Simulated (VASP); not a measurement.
# NaLiVO2F2 (P-1) in VASP: electric field gradients with PBEsol+U

Aim: the electric field gradients of NaLiVO2F2 with PBEsol+U.

Program: VASP 6.6.1. These are calculated values, not measurements. Logs are shortened: lines on timing, memory, paths and dates and some standing lists are left out, and cuts for length are marked.

### 1 The cell of the first run

The typed cell holds 28 atoms: a = 6.698 Å, b = 7.049 Å, c = 7.788 Å, α = 90.00°, β = 89.99°, γ = 62.59°.

### 2 Electric field gradients, PBEsol+U, collinear spin, ferrimagnetic start

Contents of INCAR:

```
SYSTEM = NaLiVO2F2
PREC = Accurate ; ENCUT = 520
EDIFF = 1E-8 ; ISMEAR = -1
SIGMA = 0.02 ; LREAL = Auto
LASPH = .True. ; NELM = 150
ALGO = Normal ; ISIF = 2
LWAVE = .False. ; LCHARG = .False.
ISPIN = 2 ; MAGMOM = -0.8 0.8 0.8 0.8 0 0 0 0 0 0 0 0 0 0 0 0 0 0 0 0 0 0 0 0 0 0 0 0
LORBIT = 11 ; LMAXMIX = 4
LDAU = .True. ; LDAUTYPE = 2
LDAUL = 2 -1 -1 -1 -1 ; LDAUU = 3.25 0 0 0 0
LDAUJ = 0 0 0 0 0 ; LDAUPRINT = 1
GGA = PS ; LEFG = .True.
NBANDS = 122 ; KPAR = 8
```

Contents of KPOINTS:

```
regular mesh
0
Gamma
  4 4 3
  0 0 0
```

Contents of POSCAR:

```
NaLiVO2F2
1.0
    6.6975192405      0.0000000000      0.0000000000
    3.2449127099      6.2582571595      0.0000000000
    0.0013483624     -0.0000348198      7.7875589120
V Na F O Li
4 4 8 8 4
Direct
    0.4274172734      0.1875694821      0.3749941490
    0.5725827266      0.8124305179      0.6250058510
    0.4274156977      0.1875774322      0.8750019819
    0.5725843023      0.8124225678      0.1249980181
    0.0154011910      0.8081381468      0.8749708365
    0.0153582938      0.8081181254      0.3749746836
    0.9845988090      0.1918618532      0.1250291635
    0.9846417062      0.1918818746      0.6250253164
    0.2497572330      0.8443048432      0.1250393069
    0.2497547618      0.8443048944      0.6250397804
    0.7502427670      0.1556951568      0.8749606931
    0.7502452382      0.1556951056      0.3749602196
    0.8787024983      0.7651782963      0.1249724533
    0.8787002321      0.7651849059      0.6249927481
    0.1212975017      0.2348217037      0.8750275467
    0.1212997679      0.2348150941      0.3750072519
    0.3498434702      0.4584238740      0.8750069077
    0.3498419804      0.4584173689      0.3750107835
    0.6501565298      0.5415761260      0.1249930923
    0.6501580196      0.5415826311      0.6249892165
    0.4437127927      0.1275825811      0.1250015140
    0.4436935688      0.1275848978      0.6250014040
    0.5562872073      0.8724174189      0.8749984860
    0.5563064312      0.8724151022      0.3749985960
    0.3525782954      0.5407917162      0.1250033586
    0.3525793884      0.5407943762      0.6250027438
    0.6474217046      0.4592082838      0.8749966414
    0.6474206116      0.4592056238      0.3749972562
```

Potentials or basis: VASP PAW PBE potentials, release 64 (V_sv, Na_pv, F, O, Li_sv).

On the command line:

```console
$ cat potpaw_PBE.64/V_sv/POTCAR potpaw_PBE.64/Na_pv/POTCAR potpaw_PBE.64/F/POTCAR potpaw_PBE.64/O/POTCAR potpaw_PBE.64/Li_sv/POTCAR > POTCAR
$ mpirun -np 8 vasp_std > vasp.out
```

OUTCAR:

```text
SYSTEM = NaLiVO2F2
   PREC = Accurate
   ENCUT = 520
   EDIFF = 1E-8
   ISMEAR = -1
   LREAL = Auto
   LASPH = .True.
   NELM = 150
   ISIF = 2
   ISPIN = 2
   LORBIT = 11
   GGA = PS

 ion  position               nearest neighbor table
   1  0.427  0.188  0.375-  18 1.73  16 1.92  24 1.98  21 1.98  22 1.98  12 2.07
   2  0.573  0.812  0.625-  20 1.73  14 1.92  22 1.98  23 1.98  24 1.98  10 2.07
   3  0.427  0.188  0.875-  17 1.73  15 1.92  23 1.98  21 1.98  22 1.98  11 2.07
   4  0.573  0.812  0.125-  19 1.73  13 1.92  21 1.98  23 1.98  24 1.98   9 2.07
   5  0.015  0.808  0.875-  13 2.23  14 2.23  11 2.27
   6  0.015  0.808  0.375-  14 2.23  13 2.23  12 2.27
   7  0.985  0.192  0.125-  15 2.23  16 2.23   9 2.27
   8  0.985  0.192  0.625-  16 2.23  15 2.23  10 2.27
   9  0.250  0.844  0.125-  25 1.92   4 2.07   7 2.27
  10  0.250  0.844  0.625-  26 1.92   2 2.07   8 2.27
  11  0.750  0.156  0.875-  27 1.92   3 2.07   5 2.27
  12  0.750  0.156  0.375-  28 1.92   1 2.07   6 2.27
  13  0.879  0.765  0.125-   4 1.92   5 2.23   6 2.23
  14  0.879  0.765  0.625-   2 1.92   6 2.23   5 2.23
  15  0.121  0.235  0.875-   3 1.92   7 2.23   8 2.23
  16  0.121  0.235  0.375-   1 1.92   8 2.23   7 2.23
  17  0.350  0.458  0.875-   3 1.73  27 2.00  26 2.03  25 2.03
  18  0.350  0.458  0.375-   1 1.73  28 2.00  26 2.03  25 2.03
  19  0.650  0.542  0.125-   4 1.73  25 2.00  28 2.03  27 2.03
  20  0.650  0.542  0.625-   2 1.73  26 2.00  28 2.03  27 2.03
  21  0.444  0.128  0.125-   4 1.98   1 1.98   3 1.98
  22  0.444  0.128  0.625-   2 1.98   3 1.98   1 1.98
  23  0.556  0.872  0.875-   3 1.98   2 1.98   4 1.98
  24  0.556  0.872  0.375-   1 1.98   4 1.98   2 1.98
  25  0.353  0.541  0.125-   9 1.92  19 2.00  17 2.03  18 2.03
  26  0.353  0.541  0.625-  10 1.92  20 2.00  17 2.03  18 2.03
  27  0.647  0.459  0.875-  11 1.92  17 2.00  19 2.03  20 2.03
  28  0.647  0.459  0.375-  12 1.92  18 2.00  19 2.03  20 2.03

  LATTYP: Found a triclinic cell.
 ALAT       =     6.6975192405
 B/A-ratio  =     1.0525516863
 C/A-ratio  =     1.1627527670
 COS(alpha) =     0.0000757293
 COS(beta)  =     0.0001731431
 COS(gamma) =     0.4603049203

  Lattice vectors:

 A1 = (   6.6975192405,   0.0000000000,   0.0000000000)
 A2 = (   3.2449127099,   6.2582571595,   0.0000000000)
 A3 = (   0.0013483624,  -0.0000348198,   7.7875589120)

Analysis of symmetry for initial positions (statically):
=====================================================================
 Subroutine PRICEL returns:
 Original cell was already a primitive cell.

 Routine SETGRP: Setting up the symmetry group for a
 triclinic supercell.

 Subroutine GETGRP returns: Found  2 space group operations
 (whereof  2 operations were pure point group operations)
 out of a pool of  2 trial point group operations.

The static configuration has the point symmetry S_2 .
[... 183 lines left out ...]
   IBRION =     -1    ionic relax: 0-MD 1-quasi-New 2-CG
   NFREE  =      0    steps in history (QN), initial steepest desc. (CG)
   ISIF   =      2    stress and relaxation
   ISYM   =      2    0-nonsym 1-usesym 2-fastsym
   POTIM  = 0.5000    time-step for ionic-motion
   TEBEG  =    0.0;   TEEND  =   0.0 temperature during run
   PSTRESS=    0.0 pullay stress
   NELECT =     196.0000    total number of electrons
   NUPDOWN=      -1.0000    fix difference up-down
   EMIN   =  10.00;   EMAX   =-10.00  energy-range for DOS
   EFERMI =   0.00;   METHOD = LEGACY
   ISMEAR =    -1;   SIGMA  =   0.02  broadening in eV -4-tet -1-fermi 0-gaus
   EFERMI_NEDOS =   21; number of points for ismear=-14 and -15
   IALGO  =     38    algorithm
   IMIX   =      4    mixing-type and parameters
     AMIX     =   0.40;   BMIX     =  1.00
     AMIX_MAG =   1.60;   BMIX_MAG =  1.00
  volume/ion in A,a.u.               =      11.66        78.67
  Fermi-wavevector in a.u.,A,eV,Ry     =   1.381139  2.609974 25.953712  1.907544
  Thomas-Fermi vector in A             =   2.505951
   LORBIT       =     11    0 simple, 1 ext, 2 COOP (PROOUT), +10 PAW based schemes
 LDA+U is selected, type is set to LDAUTYPE =  2
   angular momentum for each species LDAUL =     2   -1   -1   -1   -1
   U (eV)           for each species LDAUU =   3.2  0.0  0.0  0.0  0.0
   J (eV)           for each species LDAUJ =   0.0  0.0  0.0  0.0  0.0
   GGA     = PS    functional components
   LHFCALC =     F    Hartree Fock is set to
   AEXX    =    0.0000 exact exchange contribution
   IVDW    =     0    specifies the selected vdW correction
   LEPSILON=     F    determine dielectric tensor
   LRPA    =     F    only Hartree local field effects (RPA)
 spin polarized calculation
  energy-cutoff  :      520.00
  volume of cell :      326.41
 maximum number of plane-waves:      8820
 NGX is ok and might be reduce to    50
   NGX = 25   NGY = 27   NGZ = 29

atom =   1  type =  1  l = 2

 onsite density matrix

spin component  1
[... 116 lines left out ...]
  o =  0.0665  v =  0.0000  0.0000  0.0000  0.0000  0.0000  0.0009 -0.2151 -0.0005  0.9766  0.0004      0.0000  0.0000  0.0000  0.0000  0.0000  0.0000  0.0000  0.0000  0.0000  0.0000
  o =  0.1469  v =  0.0000  0.0000  0.0000  0.0000  0.0000 -0.0075  0.9766 -0.0012  0.2151 -0.0015      0.0000  0.0000  0.0000  0.0000  0.0000  0.0000  0.0000  0.0000  0.0000  0.0000
  o =  0.1492  v =  0.0000  0.0000  0.0000  0.0000  0.0000 -0.9473 -0.0077 -0.0368 -0.0007 -0.3182      0.0000  0.0000  0.0000  0.0000  0.0000  0.0000  0.0000  0.0000  0.0000  0.0000
  o =  0.1780  v =  0.0037  0.9800 -0.0041  0.1990  0.0045  0.0000  0.0000  0.0000  0.0000  0.0000      0.0000  0.0000  0.0000  0.0000  0.0000  0.0000  0.0000  0.0000  0.0000  0.0000
  o =  0.1918  v = -0.9460  0.0063 -0.0510 -0.0070 -0.3200  0.0000  0.0000  0.0000  0.0000  0.0000      0.0000  0.0000  0.0000  0.0000  0.0000  0.0000  0.0000  0.0000  0.0000  0.0000
  o =  0.2136  v =  0.0000  0.0000  0.0000  0.0000  0.0000  0.1612  0.0012  0.8036  0.0008 -0.5729      0.0000  0.0000  0.0000  0.0000  0.0000  0.0000  0.0000  0.0000  0.0000  0.0000
  o =  0.2326  v = -0.1493 -0.0053 -0.8080 -0.0008  0.5700  0.0000  0.0000  0.0000  0.0000  0.0000      0.0000  0.0000  0.0000  0.0000  0.0000  0.0000  0.0000  0.0000  0.0000  0.0000
  o =  0.3564  v =  0.0000  0.0000  0.0000  0.0000  0.0000 -0.2768 -0.0003  0.5940  0.0002  0.7553      0.0000  0.0000  0.0000  0.0000  0.0000  0.0000  0.0000  0.0000  0.0000  0.0000
  o =  0.3939  v =  0.2877 -0.0003 -0.5870  0.0011 -0.7567  0.0000  0.0000  0.0000  0.0000  0.0000      0.0000  0.0000  0.0000  0.0000  0.0000  0.0000  0.0000  0.0000  0.0000  0.0000
  o =  0.9358  v = -0.0079 -0.1989  0.0004  0.9800 -0.0019  0.0000  0.0000  0.0000  0.0000  0.0000      0.0000  0.0000  0.0000  0.0000  0.0000  0.0000  0.0000  0.0000  0.0000  0.0000

 number of electron     196.0000083 magnetization       1.9999934

 Free energy of the ion-electron system (eV)
  ---------------------------------------------------
  ext. energy  EPLUGINS =         0.00000000
  ---------------------------------------------------
  free energy    TOTEN  =      -169.82950954 eV

  energy without entropy =     -169.82950954  energy(sigma->0) =     -169.82950954

 E-fermi :   2.6239     XC(G=0):  -9.7789

 val. band max:        2.0769185841   @ k =   0.0000   0.0000   0.0000
 cond. band min:       3.7545390420   @ k =   0.5000   0.5000   0.3333
 fundamental gap:      1.6776204579
 Fermi energy:         2.6239068866

 spin component 1

 k-point     1 :       0.0000    0.0000    0.0000
  band No.  band energies     occupation
      1     -63.5599      1.00000
      2     -63.5588      1.00000
      3     -63.5218      1.00000
      4     -62.5261      1.00000
      5     -41.6105      1.00000
      6     -41.5910      1.00000
[... 2701 lines left out ...]
    109       5.5050      0.00000
    110       5.6028      0.00000

 [... further k-points ...]

 spin component 2

 k-point     1 :       0.0000    0.0000    0.0000
  band No.  band energies     occupation
      1     -63.5328      1.00000
      2     -62.5298      1.00000
      3     -62.5288      1.00000
      4     -62.4765      1.00000
      5     -41.6113      1.00000
      6     -41.5921      1.00000
[... 2505 lines left out ...]
     26     -20.4240      1.00000
     27     -20.4063      1.00000
     28     -20.3770
```

OSZICAR:

```text
N       E                     dE             d eps       ncg     rms          rms(c)
DAV:   1     0.297429372525E+04    0.29743E+04   -0.10096E+05 12696   0.184E+03
DAV:   2     0.313458855753E+03   -0.26608E+04   -0.24957E+04 12976   0.552E+02
[... 21 lines left out ...]
DAV:  24    -0.169829509329E+03   -0.57857E-06   -0.47425E-06 14614   0.783E-03    0.393E-03
DAV:  25    -0.169829509437E+03   -0.10776E-06   -0.77788E-07 14360   0.476E-03    0.196E-03
DAV:  26    -0.169829509515E+03   -0.77504E-07   -0.55676E-07 15118   0.327E-03    0.108E-03
DAV:  27    -0.169829509530E+03   -0.15509E-07   -0.72435E-08 13216   0.161E-03    0.817E-04
DAV:  28    -0.169829509541E+03   -0.10630E-07   -0.55302E-08 11174   0.112E-03    0.404E-04
DAV:  29    -0.169829509539E+03    0.11642E-08   -0.18748E-08  7760   0.576E-04
   1 F= -.16982951E+03 E0= -.16982951E+03  d E =-.167640E-12  mag=     2.0000
```

stdout:

```text
POSCAR found type information on POSCAR V NaF O Li
 POSCAR found :  5 types and      28 ions
 scaLAPACK will be used
 -----------------------------------------------------------------------------
|                                                                             |
|           W    W    AA    RRRRR   N    N  II  N    N   GGGG   !!!           |
[... 114 lines left out ...]
     0.0000330    -5.3711827    -0.0002831     4.9242383    -0.0084025    -2.0780877
     0.0000455    -5.3711800    -0.0002831     4.9242358    -0.0084024    -2.0780867
     0.0000627    -5.3711754    -0.0002831     4.9242317    -0.0084024    -2.0780849
     0.0000863    -5.3711678    -0.0002831     4.9242247    -0.0084024    -2.0780820

ion   9
     0.0000310     0.7027615    -0.0295533     6.6106312    -0.0089386    -9.9851275
     0.0000427     0.7027614    -0.0295533
```

Run time: 13 min. Hardware: 8 MPI ranks of Intel Xeon Platinum 8488C (Sapphire Rapids), shared host; peak memory 1.4 GiB.

What came out:

- Free energy: -169.8295 eV
- Largest force: 0.587 eV/Å
- Band gap on the k mesh: 1.68 eV
- Net moment: 2.00 μB per cell
- Site moments: V -0.99, +1.01, +1.03 (each value once); Na +0.00, -0.00 (each value once); F +0.00, -0.00, +0.01, -0.01 (each value once); O -0.06, +0.06, -0.02, -0.01, +0.03 (each value once); Li -0.00 μB
- Largest electric field gradient by atom: V +33.7, +33.9, +32.8, +33.8; Na +9.9; F +61.7, +61.5, +81.0, +81.1 (each value once); O +20.4, +20.1, -46.8, -47.3, -49.7 (each value once); Li +0.6 V/Å²
- Valence electrons inside the program's atomic spheres: V 11.45, 11.46 (each value once); Na 6.03; F 6.09, 6.10 (each value once); O 5.04, 5.03 (each value once); Li 2.08

Forces in eV/Å, atoms in the order of the input:
```
V    0.043 -0.455  0.000
V   -0.049  0.394  0.004
V    0.059 -0.502 -0.001
V   -0.049  0.395 -0.004
Na   0.012 -0.008  0.000
Na   0.011 -0.007  0.000
Na  -0.010  0.009 -0.004
Na  -0.010  0.009  0.004
F   -0.049  0.025  0.003
F   -0.049  0.025 -0.004
F    0.078 -0.022  0.000
F    0.065 -0.024  0.000
F    0.181 -0.029  0.003
F    0.181 -0.029 -0.003
F   -0.227  0.042  0.000
F   -0.206  0.035  0.000
O    0.089  0.580  0.000
O    0.090  0.547  0.000
O   -0.083 -0.533 -0.004
O   -0.083 -0.534  0.003
O    0.023  0.209 -0.020
O    0.023  0.209  0.020
O   -0.024 -0.151  0.000
O   -0.008 -0.168  0.000
Li  -0.027 -0.018 -0.004
Li  -0.026 -0.018  0.004
Li   0.020  0.009  0.000
Li   0.023  0.013  0.000
```

Electric field gradients, principal values (V/Å²):
| atom | least | middle | greatest (by size) |
| --- | --- | --- | --- |
| 1 V | -11.754 | -21.950 | 33.704 |
| 2 V | -11.156 | -22.697 | 33.852 |
| 3 V | -10.119 | -22.657 | 32.776 |
| 4 V | -11.160 | -22.681 | 33.841 |
| 5 Na | -3.599 | -6.347 | 9.945 |
| 6 Na | -3.529 | -6.382 | 9.911 |
| 7 Na | -3.432 | -6.510 | 9.942 |
| 8 Na | -3.431 | -6.515 | 9.945 |
| 9 F | -24.527 | -37.166 | 61.693 |
| 10 F | -24.527 | -37.162 | 61.689 |
| 11 F | -24.147 | -37.349 | 61.495 |
| 12 F | -24.248 | -37.406 | 61.654 |
| 13 F | -38.465 | -42.497 | 80.961 |
| 14 F | -38.462 | -42.498 | 80.960 |
| 15 F | -38.127 | -43.022 | 81.148 |
| 16 F | -37.975 | -43.150 | 81.125 |
| 17 O | -3.585 | -16.801 | 20.386 |
| 18 O | -3.227 | -16.860 | 20.087 |
| 19 O | -3.231 | -16.853 | 20.084 |
| 20 O | -3.228 | -16.857 | 20.084 |
| 21 O | 2.922 | 43.839 | -46.761 |
| 22 O | 2.912 | 43.842 | -46.754 |
| 23 O | 2.959 | 44.358 | -47.316 |
| 24 O | 4.255 | 45.478 | -49.733 |
| 25 Li | -0.001 | -0.593 | 0.594 |
| 26 Li | -0.001 | -0.593 | 0.594 |
| 27 Li | -0.007 | -0.572 | 0.579 |
| 28 Li | -0.007 | -0.578 | 0.585 |

Eigenvalues of the final occupation matrices:
| site | spin | trace | eigenvalues |
| --- | --- | --- | --- |
| site 1 d | 1 | 0.94 | 0.07 0.15 0.16 0.21 0.36 |
| site 1 d | 2 | 1.92 | 0.18 0.18 0.23 0.39 0.93 |
| site 2 d | 1 | 1.93 | 0.18 0.19 0.23 0.39 0.94 |
| site 2 d | 2 | 0.93 | 0.07 0.15 0.15 0.21 0.36 |
| site 3 d | 1 | 1.94 | 0.18 0.20 0.23 0.39 0.93 |
| site 3 d | 2 | 0.93 | 0.07 0.14 0.15 0.21 0.35 |
| site 4 d | 1 | 1.93 | 0.18 0.19 0.23 0.39 0.94 |
| site 4 d | 2 | 0.93 | 0.07 0.15 0.15 0.21 0.36 |

Caveat: without QUAD_EFG the Cq values of the log hold for a quadrupole moment of 1 mb, not for the nuclei; the PAW data sets were made with another functional, which shifts forces and pressure a little; an odd mesh through Γ misses points on the zone boundary, where band edges can lie.
